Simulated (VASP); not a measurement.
Input of a VASP 6.6.1 run:

INCAR

```
ALGO = Fast ; EDIFF = 1E-6
ENCUT = 520 ; GGA = PE
ISIF = 2 ; ISMEAR = -1
LASPH = True ; LCHARG = False
LREAL = False ; LWAVE = False
NBANDS = 20 ; NELM = 100
PREC = Accurate ; SIGMA = 0.05
```

File KPOINTS:

```
k-points
0
Gamma
  9 9 8
```

File POSCAR:

```
NbRu
1.0
    3.0394782115      0.0000000000      0.0000000000
    0.0000000000      3.0394782115      0.0000000000
    0.0000000000      0.0000000000      3.4244787849
Ru Nb
1 1
Direct
    0.5000000000      0.5000000000      0.5000000000
    0.0000000000      0.0000000000      0.0000000000
```

Potentials or basis: VASP PAW PBE potentials, release 64 (Ru_pv, Nb_sv).

Command:

```sh
$ cat potpaw_PBE.64/Ru_pv/POTCAR potpaw_PBE.64/Nb_sv/POTCAR > POTCAR
$ mpirun -np 1 vasp_std > vasp.out
```

Problem. Predict the pressure.

Solution. 2.3 GPa.

Problem. Estimate the band gap on the k mesh.

Solution. None (metal or under the smearing width).

Stress tensor (GPa, compression positive):
```
3.07 0.00 0.00
0.00 3.07 0.00
0.00 0.00 0.77
```

The PBE single point behind this (2 atoms in its input) took 67 s (wall time) on one MPI rank of Intel Xeon Platinum 8488C (Sapphire Rapids). The host was shared with other jobs.
